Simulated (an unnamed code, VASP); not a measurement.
**Zn11Ge23O57 (glassy 68GeO2-32ZnO (mol %)) in two plane-wave programs**

Wanted: the spread between two codes on one cell, functional and k mesh. Of the first pair: The structure shown is the start of the unnamed-code relaxation below; VASP solves that cell, so the two are compared at the walk's first step.

Main program and level: unnamed code; plane waves, with VASP 6.6.1 beside it; PBE.

## Step 1: Set-up

The cell holds 91 atoms: 23 Ge, 11 Zn and 57 O. Cell: a = 11.046 Å, b = 11.046 Å, c = 11.046 Å, α = 90.0°, β = 90.0°, γ = 90.0°. As first built, before any earlier steps moved the atoms or strained the cell (in the runner's words): 91 atoms (23 Ge, 11 Zn, 57 O) placed at random at 4 g/cm^3, melted at 4000 K for 10 ps at fixed volume with the Morse and Coulomb pair potential with partial charges (Pedone, Malavasi, Menziani, Cormack and Segre, J. Phys. Chem. B 110, 11780 (2006)). Quenched from 4000 K to 300 K at 50 K/ps and fixed volume, held 10 ps at zero pressure, then minimised at fixed cell.

## Step 2: unnamed code: relaxation, PBE

The unnamed code runs on its PAW soft_1 files.

The two programs are compared at the cell with which this relaxation starts, whose forces are those of its first step.

File input.yaml:

```yaml
crystal:
  lattice:
    - [11.04645, 0.0, 0.0]
    - [0.0, 11.04645, 0.0]
    - [0.0, 0.0, 11.04645]
  atoms:
    - { symbol: Ge, position: [0.59686, 0.01404, 0.08646] }
    - { symbol: Ge, position: [0.5484, 0.54177, 0.29172] }
    - { symbol: Ge, position: [0.02715, 0.6737, 0.7933] }
    - { symbol: Ge, position: [0.33955, 0.97087, 0.46308] }
    - { symbol: Ge, position: [0.54077, 0.74296, 0.75778] }
    - { symbol: Ge, position: [0.37567, 0.4003, 0.09589] }
    - { symbol: Ge, position: [0.93304, 0.25959, 0.05586] }
    - { symbol: Ge, position: [0.88374, 0.86193, 0.4034] }
    - { symbol: Ge, position: [0.01311, 0.56976, 0.32313] }
    - { symbol: Ge, position: [0.81442, 0.06248, 0.88496] }
    - { symbol: Ge, position: [0.43545, 0.51533, 0.57534] }
    - { symbol: Ge, position: [0.10236, 0.49804, 0.03705] }
    - { symbol: Ge, position: [0.79116, 0.37508, 0.27981] }
    - { symbol: Ge, position: [0.53854, 0.23388, 0.65507] }
    - { symbol: Ge, position: [0.77345, 0.37706, 0.74154] }
    - { symbol: Ge, position: [0.72708, 0.75399, 0.16193] }
    - { symbol: Ge, position: [0.97231, 0.14375, 0.3519] }
    - { symbol: Ge, position: [0.26039, 0.18118, 0.27689] }
    - { symbol: Ge, position: [0.01957, 0.20673, 0.65364] }
    - { symbol: Ge, position: [0.76997, 0.62376, 0.90265] }
    - { symbol: Ge, position: [0.15848, 0.7973, 0.27962] }
    - { symbol: Ge, position: [0.31334, 0.97304, 0.05464] }
    - { symbol: Ge, position: [0.13454, 0.47301, 0.5839] }
    - { symbol: Zn, position: [0.63665, 0.83724, 0.4919] }
    - { symbol: Zn, position: [0.50734, 0.17907, 0.91064] }
    - { symbol: Zn, position: [0.782, 0.57091, 0.48851] }
    - { symbol: Zn, position: [0.82282, 0.84627, 0.68186] }
    - { symbol: Zn, position: [0.07555, 0.96321, 0.87402] }
    - { symbol: Zn, position: [0.6064, 0.06323, 0.39596] }
    - { symbol: Zn, position: [0.34378, 0.99276, 0.76875] }
[... 55 atom lines left out ...]
    - { symbol: O, position: [0.02689, 0.72565, 0.3485] }
    - { symbol: O, position: [0.64577, 0.42008, 0.29849] }
    - { symbol: O, position: [0.35562, 0.83297, 0.10206] }
    - { symbol: O, position: [0.83336, 0.3523, 0.13284] }
    - { symbol: O, position: [0.86486, 0.50573, 0.33928] }
    - { symbol: O, position: [0.08668, 0.81297, 0.77583] }
kpoints:
  mp_grid: { grid: [1, 1, 1] }
hamiltonian:
  xc: pbe
  pseudopotentials: { kind: paw, paw: { folder: soft_1 } }
scf:
  occupations: { method: gaussian, width: 0.05 }
output:
  forces: true
relax:
  f_tol: 0.05
  max_steps: 150
  cell: {}
```

The run is started by

```console
$ dft run input.yaml --threads 4 --pin off --max-ram 8192MiB --backend cpu --events-out ev --progress --plain --runs-dir out
```

Numbers of over 12 decimals in the logs are rounded to 6 here.

Output:

```text
Engine: dft, aarch64-unknown-linux-gnu
Pseudopotentials: kind: paw
Pseudopotential: Ge, paw, valence charge 14, recommended cutoff 420 eV (normal), soft_1/Ge.paw
Pseudopotential: Zn, paw, valence charge 12, recommended cutoff 420 eV (normal), soft_1/Zn.paw
Pseudopotential: O, paw, valence charge 6, recommended cutoff 420 eV (normal), soft_1/O.paw
Functional definition: PBE
  parameter kappa = 0.804
  parameter beta = 0.066725
  exchange = pbe_x(kappa = kappa, mu = beta*pi^2/3)
  correlation = pbe_c(beta = beta)
Crystal: 91 atoms, lattice volume = 1347.933 Å³
Basis set: ecut = 420 eV, 26193 PW (Γ), exchange–correlation on 150×150×150 points (8 copies of the dense FFT grid, shifted against one another)
Bands: 489, of which v1, the nominal top of the filled ones, is band 398 counted from 1 (397 counted from 0)
Symmetry: 1 space group operations
Space group: P1 (ITA 1), of the structure as read, at distance tolerance 1.1e-4 Å
k-points: 1
Non-local potential: Ge, projectors of the file, l = 0: 2, l = 1: 2, l = 2: 3, l = 3: 1
Non-local potential: Zn, projectors of the file, l = 0: 2, l = 1: 2, l = 2: 3, l = 3: 1
Non-local potential: O, projectors of the file, l = 0: 2, l = 1: 2, l = 2: 1
PAW form: soft (Blöchl's): semilocal exchange-correlation on the pseudo side does not see the compensation charge
PAW one-centre angular grid: Ge, 590 points (default); XC on 64 Gauss nodes
PAW one-centre angular grid: Zn, 590 points (default); XC on 64 Gauss nodes
PAW one-centre angular grid: O, 110 points (default); XC on 64 Gauss nodes
Initial density: superposition of atomic densities (chi_scale 0.1, normalization cell, long waves 9 % of neutral atoms (reshape's long-wave potential 1.09 eV rms, cloud 1.88 Å wide))
Initial wavefunctions: pseudopotential atomic-orbital guess
Functional: x = pbe(κ = 0.804, μ = 0.219515), c = pbe(β = 0.066725)
SCF iter   1: F=—  HF=-167655.010457 eV  |F-HF|=—  |Δ(HF+E_count)|=         —  Δρ=1.04e-1  dr2=1.07e2  ethr=3.10e-3  ⟨swp⟩=6.0  Hψ=2098  notcnv=0  defer=1
preconditioner: auto → Resta (q_TF=auto, 2.499 Å⁻¹)  ε∞=3.0  [insulator: Δε(μ)=1.729 eV  Ē_g=20.047 eV  σ=0.050 eV  W_gap=1.00  n_scr=364 (ndim 8)  ℏωp=28.5 eV  f_vac=0.172  D(μ)=0.00/eV (n_scr^D=0)  ε∞_Penn≈3.0]
SCF iter   2: F=—  HF=-167626.669694 eV  |F-HF|=—  |Δ(HF+E_count)|=    2.83e1  Δρ=3.90e-2  dr2=1.28e1  ethr=3.10e-3  ⟨swp⟩=3.0  Hψ=851  notcnv=0  defer=84
SCF iter   3: F=—  HF=-167623.311385 eV  |F-HF|=—  |Δ(HF+E_count)|=    3.36e0  Δρ=1.73e-2  dr2=3.47e0  ethr=1.61e-3  ⟨swp⟩=2.0  Hψ=776  notcnv=0  defer=84
SCF iter   4: F=—  HF=-167622.913762 eV  |F-HF|=—  |Δ(HF+E_count)|=   3.98e-1  Δρ=7.50e-3  dr2=4.87e-1  ethr=4.35e-4  ⟨swp⟩=4.0  Hψ=650  notcnv=0  defer=84
SCF iter   5: F=—  HF=-167622.942759 eV  |F-HF|=—  |Δ(HF+E_count)|=   2.90e-2  Δρ=2.54e-3  dr2=7.09e-2  ethr=6.12e-5  ⟨swp⟩=2.0  Hψ=773  notcnv=0  defer=86
SCF iter   6: F=—  HF=-167622.970837 eV  |F-HF|=—  |Δ(HF+E_count)|=   2.81e-2  Δρ=8.38e-4  dr2=1.12e-2  ethr=8.91e-6  ⟨swp⟩=2.0  Hψ=675  notcnv=0  defer=86
SCF iter   7: F=—  HF=-167622.971481 eV  |F-HF|=—  |Δ(HF+E_count)|=   6.44e-4  Δρ=4.48e-4  dr2=2.53e-3  ethr=1.41e-6  ⟨swp⟩=2.0  Hψ=801  notcnv=0  defer=86
SCF iter   8: F=—  HF=-167622.973810 eV  |F-HF|=—  |Δ(HF+E_count)|=   2.33e-3  Δρ=2.90e-4  dr2=8.89e-4  ethr=3.17e-7  ⟨swp⟩=2.0  Hψ=682  notcnv=0  defer=86
SCF iter   9: F=—  HF=-167622.973741 eV  |F-HF|=—  |Δ(HF+E_count)|=   6.85e-5  Δρ=8.43e-5  dr2=8.12e-5  ethr=1.12e-7  ⟨swp⟩=2.0  Hψ=798  notcnv=0  defer=86
SCF iter  10: F=—  HF=-167622.972054 eV  |F-HF|=—  |Δ(HF+E_count)|=   1.69e-3  Δρ=2.96e-5  dr2=1.11e-5  ethr=1.02e-8  ⟨swp⟩=2.0  Hψ=801  notcnv=0  defer=86
SCF iter  11: F=—  HF=-167622.972065 eV  |F-HF|=—  |Δ(HF+E_count)|=   1.12e-5  Δρ=3.23e-5  dr2=8.90e-6  ethr=1.40e-9  ⟨swp⟩=3.0  Hψ=832  notcnv=0  defer=86
SCF iter  12: F=—  HF=-167622.972063 eV  |F-HF|=—  |Δ(HF+E_count)|=   1.64e-6  Δρ=6.41e-6  dr2=5.22e-7  ethr=1.12e-9  ⟨swp⟩=2.0  Hψ=685  notcnv=0  defer=86
SCF iter  13: F=—  HF=-167622.972063 eV  |F-HF|=—  |Δ(HF+E_count)|=   2.33e-7  Δρ=3.59e-6  dr2=1.31e-7  ethr=1.26e-11  ⟨swp⟩=5.0  Hψ=1606  notcnv=0
SCF iter  14: F=-167622.972063 eV  HF=-167622.972063 eV  |F-HF|=7.83e-9  |Δ(HF+E_count)|=   1.68e-8  Δρ=1.08e-6  dr2=1.46e-8  ethr=1.26e-11  ⟨swp⟩=4.0  Hψ=1511  notcnv=0
SCF 1 converged in 14 iterations: F = -167622.972063 eV  dr2 = 1.46e-8
  greatest PAW one-centre occupation: 0.999 electrons in one spin orbital (limit 2), on the Ge atom at site 7 (counted from 0), in its partial waves of l = 2
relax step   1: F+E_penalty+E_count = -167622.97206349 eV  Δ(F+E_penalty+E_count) = +0.000e0 eV  max|allowed force component| = 2.601e0 eV/Å  Δτ_max = 0.0000 Å  P = +6.683 GPa  Ω = 1347.933 Å³  (14 SCF iters, dr2 threshold 1.00e-7 eV, accepted)
Crystal: 91 atoms, lattice volume = 1364.791 Å³
[...]
atom  80  O     -0.00838023     0.00132182     0.00390386
  atom  81  O     -0.00006485     0.00291720    -0.00430583
  atom  82  O      0.01151950    -0.00046798     0.00081299
  atom  83  O      0.00188411    -0.00516294    -0.00198961
  atom  84  O     -0.00262361     0.00765907     0.00840390
  atom  85  O     -0.00334804    -0.00189252     0.00137653
  atom  86  O     -0.00556973    -0.00531799     0.00388632
  atom  87  O     -0.00089025    -0.00271592    -0.00718385
  atom  88  O     -0.00452146     0.01579836    -0.01662868
  atom  89  O     -0.00501709    -0.00624777     0.02224112
  atom  90  O     -0.00591411    -0.01432012    -0.00453977
  atom  91  O      0.00348284    -0.00647228     0.00036446
  max |Σ_I F_I| component: 1.13e-5 eV/Å
--- Stress (GPa, compression-positive) ---
       -0.009079       0.010273      -0.019598
        0.010273      -0.017442      -0.013838
       -0.019598      -0.013838       0.002537
  P = ⅓ Tr σ = -0.0080 GPa (-0.080 kbar)
--- Relaxed structure (29 steps of the walk, 25 accepted, 2 SCFs on fresh bases) ---
  F+E_penalty+E_count = -167631.91789764 eV   max|allowed force component| = 3.160e-2 eV/Å   (the final SCF, on the basis selected at the relaxed cell)
  cell:  # Å, volume = 1306.8433 Å³
    - [11.033869, -0.080743, 0.278675]
    - [-0.080743, 10.821022, 0.179221]
    - [0.278675, 0.179221, 10.955967]
  atoms:
    - { symbol: Ge, position: [0.590372, 0.00278449, 0.088789] }
    - { symbol: Ge, position: [0.567569, 0.544580, 0.298903] }
    - { symbol: Ge, position: [0.033225, 0.674904, 0.815990] }
    - { symbol: Ge, position: [0.340111, 0.956854, 0.460005] }
    - { symbol: Ge, position: [0.530875, 0.710176, 0.766198] }
    - { symbol: Ge, position: [0.394756, 0.397347, 0.108164] }
    - { symbol: Ge, position: [0.943578, 0.268916, 0.042096] }
    - { symbol: Ge, position: [0.877264, 0.865907, 0.404466] }
    - { symbol: Ge, position: [0.042810, 0.586583, 0.308557] }
    - { symbol: Ge, position: [0.815930, 0.061430, 0.890514] }
    - { symbol: Ge, position: [0.425558, 0.501787, 0.575993] }
    - { symbol: Ge, position: [0.120868, 0.490115, 0.040880] }
    - { symbol: Ge, position: [0.815713, 0.396172, 0.260424] }
    - { symbol: Ge, position: [0.530500, 0.229268, 0.647781] }
    - { symbol: Ge, position: [0.761765, 0.387585, 0.729099] }
    - { symbol: Ge, position: [0.726281, 0.758704, 0.152366] }
    - { symbol: Ge, position: [0.978456, 0.158738, 0.340048] }
    - { symbol: Ge, position: [0.268342, 0.182986, 0.281985] }
    - { symbol: Ge, position: [0.013205, 0.209803, 0.642829] }
    - { symbol: Ge, position: [0.759559, 0.607343, 0.909131] }
    - { symbol: Ge, position: [0.170139, 0.815169, 0.260113] }
    - { symbol: Ge, position: [0.288056, 0.972071, 0.065477] }
    - { symbol: Ge, position: [0.128484, 0.485837, 0.591082] }
    - { symbol: Zn, position: [0.625147, 0.803244, 0.487984] }
    - { symbol: Zn, position: [0.504353, 0.182862, 0.912365] }
    - { symbol: Zn, position: [0.839979, 0.571136, 0.495586] }
    - { symbol: Zn, position: [0.814148, 0.835077, 0.683291] }
    - { symbol: Zn, position: [0.076092, 0.969995, 0.874397] }
    - { symbol: Zn, position: [0.601369, 0.055312, 0.388286] }
    - { symbol: Zn, position: [0.360045, 0.962487, 0.767907] }
    - { symbol: Zn, position: [0.095954, 0.927667, 0.611812] }
    - { symbol: Zn, position: [0.782753, 0.096192, 0.576762] }
    - { symbol: Zn, position: [0.345784, 0.662547, 0.134272] }
    - { symbol: Zn, position: [0.955546, 0.966584, 0.139338] }
    - { symbol: O, position: [0.948183, 0.857503, 0.556748] }
    - { symbol: O, position: [0.869097, 0.703420, 0.815775] }
    - { symbol: O, position: [0.449695, 0.128136, 0.754459] }
    - { symbol: O, position: [0.610943, 0.082132, 0.218391] }
    - { symbol: O, position: [0.972487, 0.155967, 0.157256] }
    - { symbol: O, position: [0.360781, 0.109245, 0.389664] }
    - { symbol: O, position: [0.608047, 0.644370, 0.893167] }
    - { symbol: O, position: [0.747290, 0.965170, 0.455061] }
    - { symbol: O, position: [0.489024, 0.904108, 0.440646] }
    - { symbol: O, position: [0.626272, 0.295300, 0.759325] }
    - { symbol: O, position: [0.466330, 0.534226, 0.174065] }
    - { symbol: O, position: [0.959594, 0.132409, 0.512678] }
    - { symbol: O, position: [0.057789, 0.544636, 0.725023] }
    - { symbol: O, position: [0.129242, 0.324237, 0.616660] }
    - { symbol: O, position: [0.857832, 0.269910, 0.353743] }
    - { symbol: O, position: [0.078145, 0.348857, -0.020663] }
    - { symbol: O, position: [0.893333, 0.206434, 0.906688] }
    - { symbol: O, position: [0.033217, 0.533351, 0.470742] }
    - { symbol: O, position: [0.339787, 0.329620, 0.248620] }
    - { symbol: O, position: [0.974243, 0.992817, 0.325823] }
    - { symbol: O, position: [0.643461, 0.781580, 0.665323] }
    - { symbol: O, position: [0.783290, 0.730056, 0.448111] }
    - { symbol: O, position: [0.824102, 0.858609, 0.223408] }
    - { symbol: O, position: [0.211842, 0.888268, 0.394324] }
[...]
- { symbol: O, position: [0.252331, 0.112091, 0.142889] }
    - { symbol: O, position: [0.065463, 0.081470, 0.723947] }
    - { symbol: O, position: [0.014675, 0.753097, 0.320925] }
    - { symbol: O, position: [0.656064, 0.411716, 0.294694] }
    - { symbol: O, position: [0.333751, 0.836976, 0.161688] }
    - { symbol: O, position: [0.834735, 0.373001, 0.102509] }
    - { symbol: O, position: [0.873352, 0.539440, 0.313209] }
    - { symbol: O, position: [0.097169, 0.816990, 0.772683] }
```

It took 9.4 min on 4 threads of Arm Neoverse V2, shared host; peak memory 2 GiB.

## Step 3: VASP: single point, PBE, start cell, pair 1

The same cell, functional, mesh and smearing now go to VASP, with its own data sets.

Lines of VASP's logs that name or quote its potential files are left out.

File INCAR:

```
SYSTEM = Zn11Ge23O57
PREC = Accurate
ENCUT = 520
EDIFF = 1E-06
NELM = 120
ISMEAR = 0
SIGMA = 0.05
LREAL = Auto
ALGO = Normal
GGA = PE
NBANDS = 464
LORBIT = 11
LWAVE = .FALSE.
LCHARG = .FALSE.
ISIF = 2
LASPH = .TRUE.
GGA_COMPAT = .FALSE.
EFERMI = MIDGAP
NCORE = 2
```

File POSCAR:

```
Zn11Ge23O57
1.0
   11.0464500000      0.0000000000      0.0000000000
    0.0000000000     11.0464500000      0.0000000000
    0.0000000000      0.0000000000     11.0464500000
Ge Zn O
23 11 57
Direct
    0.5968614351      0.0140407099      0.0864621666
    0.5484024279      0.5417668120      0.2917226801
    0.0271489936      0.6737006006      0.7932955836
    0.3395479996      0.9708729954      0.4630808993
    0.5407710169      0.7429626713      0.7577819118
    0.3756682011      0.4003005490      0.0958860086
    0.9330418370      0.2595856587      0.0558641011
    0.8837409303      0.8619330192      0.4033965663
    0.0131082837      0.5697577050      0.3231264343
    0.8144154909      0.0624816117      0.8849630424
    0.4354521136      0.5153329803      0.5753432098
    0.1023586763      0.4980423575      0.0370526278
    0.7911591507      0.3750797768      0.2798093505
    0.5385440571      0.2338760416      0.6550701809
    0.7734521045      0.3770623141      0.7415414002
    0.7270842669      0.7539888380      0.1619343771
    0.9723123718      0.1437475388      0.3518958579
    0.2603913474      0.1811803792      0.2768943869
    0.0195718987      0.2067270481      0.6536398571
    0.7699668219      0.6237569536      0.9026519832
    0.1584762526      0.7972968691      0.2796192442
    0.3133404850      0.9730365864      0.0546419891
    0.1345409611      0.4730116915      0.5838979944
    0.6366479729      0.8372373025      0.4918955864
    0.5073394620      0.1790711043      0.9106364488
    0.7819978364      0.5709073956      0.4885098833
    0.8228163799      0.8462718792      0.6818570672
    0.0755536847      0.9632144264      0.8740183498
    0.6064029620      0.0632329844      0.3959643143
    0.3437756021      0.9927623807      0.7687537625
[... 55 atom lines left out ...]
    0.0268864658      0.7256539431      0.3485011022
    0.6457730764      0.4200806594      0.2984940863
    0.3556165103      0.8329734892      0.1020599378
    0.8333627546      0.3523032286      0.1328390569
    0.8648570355      0.5057280846      0.3392764191
    0.0866794309      0.8129670618      0.7758329599
```

File KPOINTS:

```
Automatic mesh
0
Gamma
1 1 1
0 0 0
```

The projector-augmented-wave data sets are Ge_d, Zn and O (PBE family, release 64).

The run is started by

```console
$ mpirun -np 8 vasp_gam
```

Output:

```text
[banner, memory and clock lines left out]
running    8 mpi-ranks, on    1 nodes
[...]
LDA part: xc-table for (Slater+PW92), standard interpolation
 POSCAR, INCAR and KPOINTS ok, starting setup
[...]
entering main loop
       N       E                     dE             d eps       ncg     rms          rms(c)
DAV:   1     0.249628027571E+05    0.24963E+05   -0.27186E+05  1080   0.435E+03
DAV:   2     0.582542040460E+04   -0.19137E+05   -0.18021E+05   928   0.121E+03
DAV:   3     0.322563299375E+03   -0.55029E+04   -0.51523E+04   976   0.405E+02
DAV:   4    -0.566396439593E+03   -0.88896E+03   -0.86992E+03  1032   0.183E+02
[...]
DAV:  20    -0.526156699764E+03   -0.11232E-05   -0.37151E-05  1088   0.192E-02    0.989E-03
DAV:  21    -0.526156698567E+03    0.11967E-05   -0.11004E-05  1152   0.161E-02    0.496E-03
DAV:  22    -0.526156698682E+03   -0.11545E-06   -0.38457E-06   744   0.874E-03
   1 F= -.52615670E+03 E0= -.52615670E+03  d E =-.445548E-80
```

Parts of OUTCAR (step 3):

```text
  FREE ENERGIE OF THE ION-ELECTRON SYSTEM (eV)
  ---------------------------------------------------
  free  energy   TOTEN  =      -526.1566986824 eV

  energy  without entropy=     -526.1566986824  energy(sigma->0) =     -526.15669868
```

The run ends at a pressure of 6.34 GPa, with forces up to 2.7 eV/Å.

(Continued in part 2 of 2.)

[Lines on the potential files, build, host, timing and source positions are cut from VASP's logs without a mark.]

[Logs are printed without paths, hosts, clocks, repeated set-up lines and the standing remarks that a program may print on its own settings, such as how far it seeks lower states.]

[Hosts, paths, dates, database ids (printed as entryN), source tags and the programs' standing remarks are cut or masked in the printed files.]

[VASP runs that did not converge can be left out without a line of their own.]
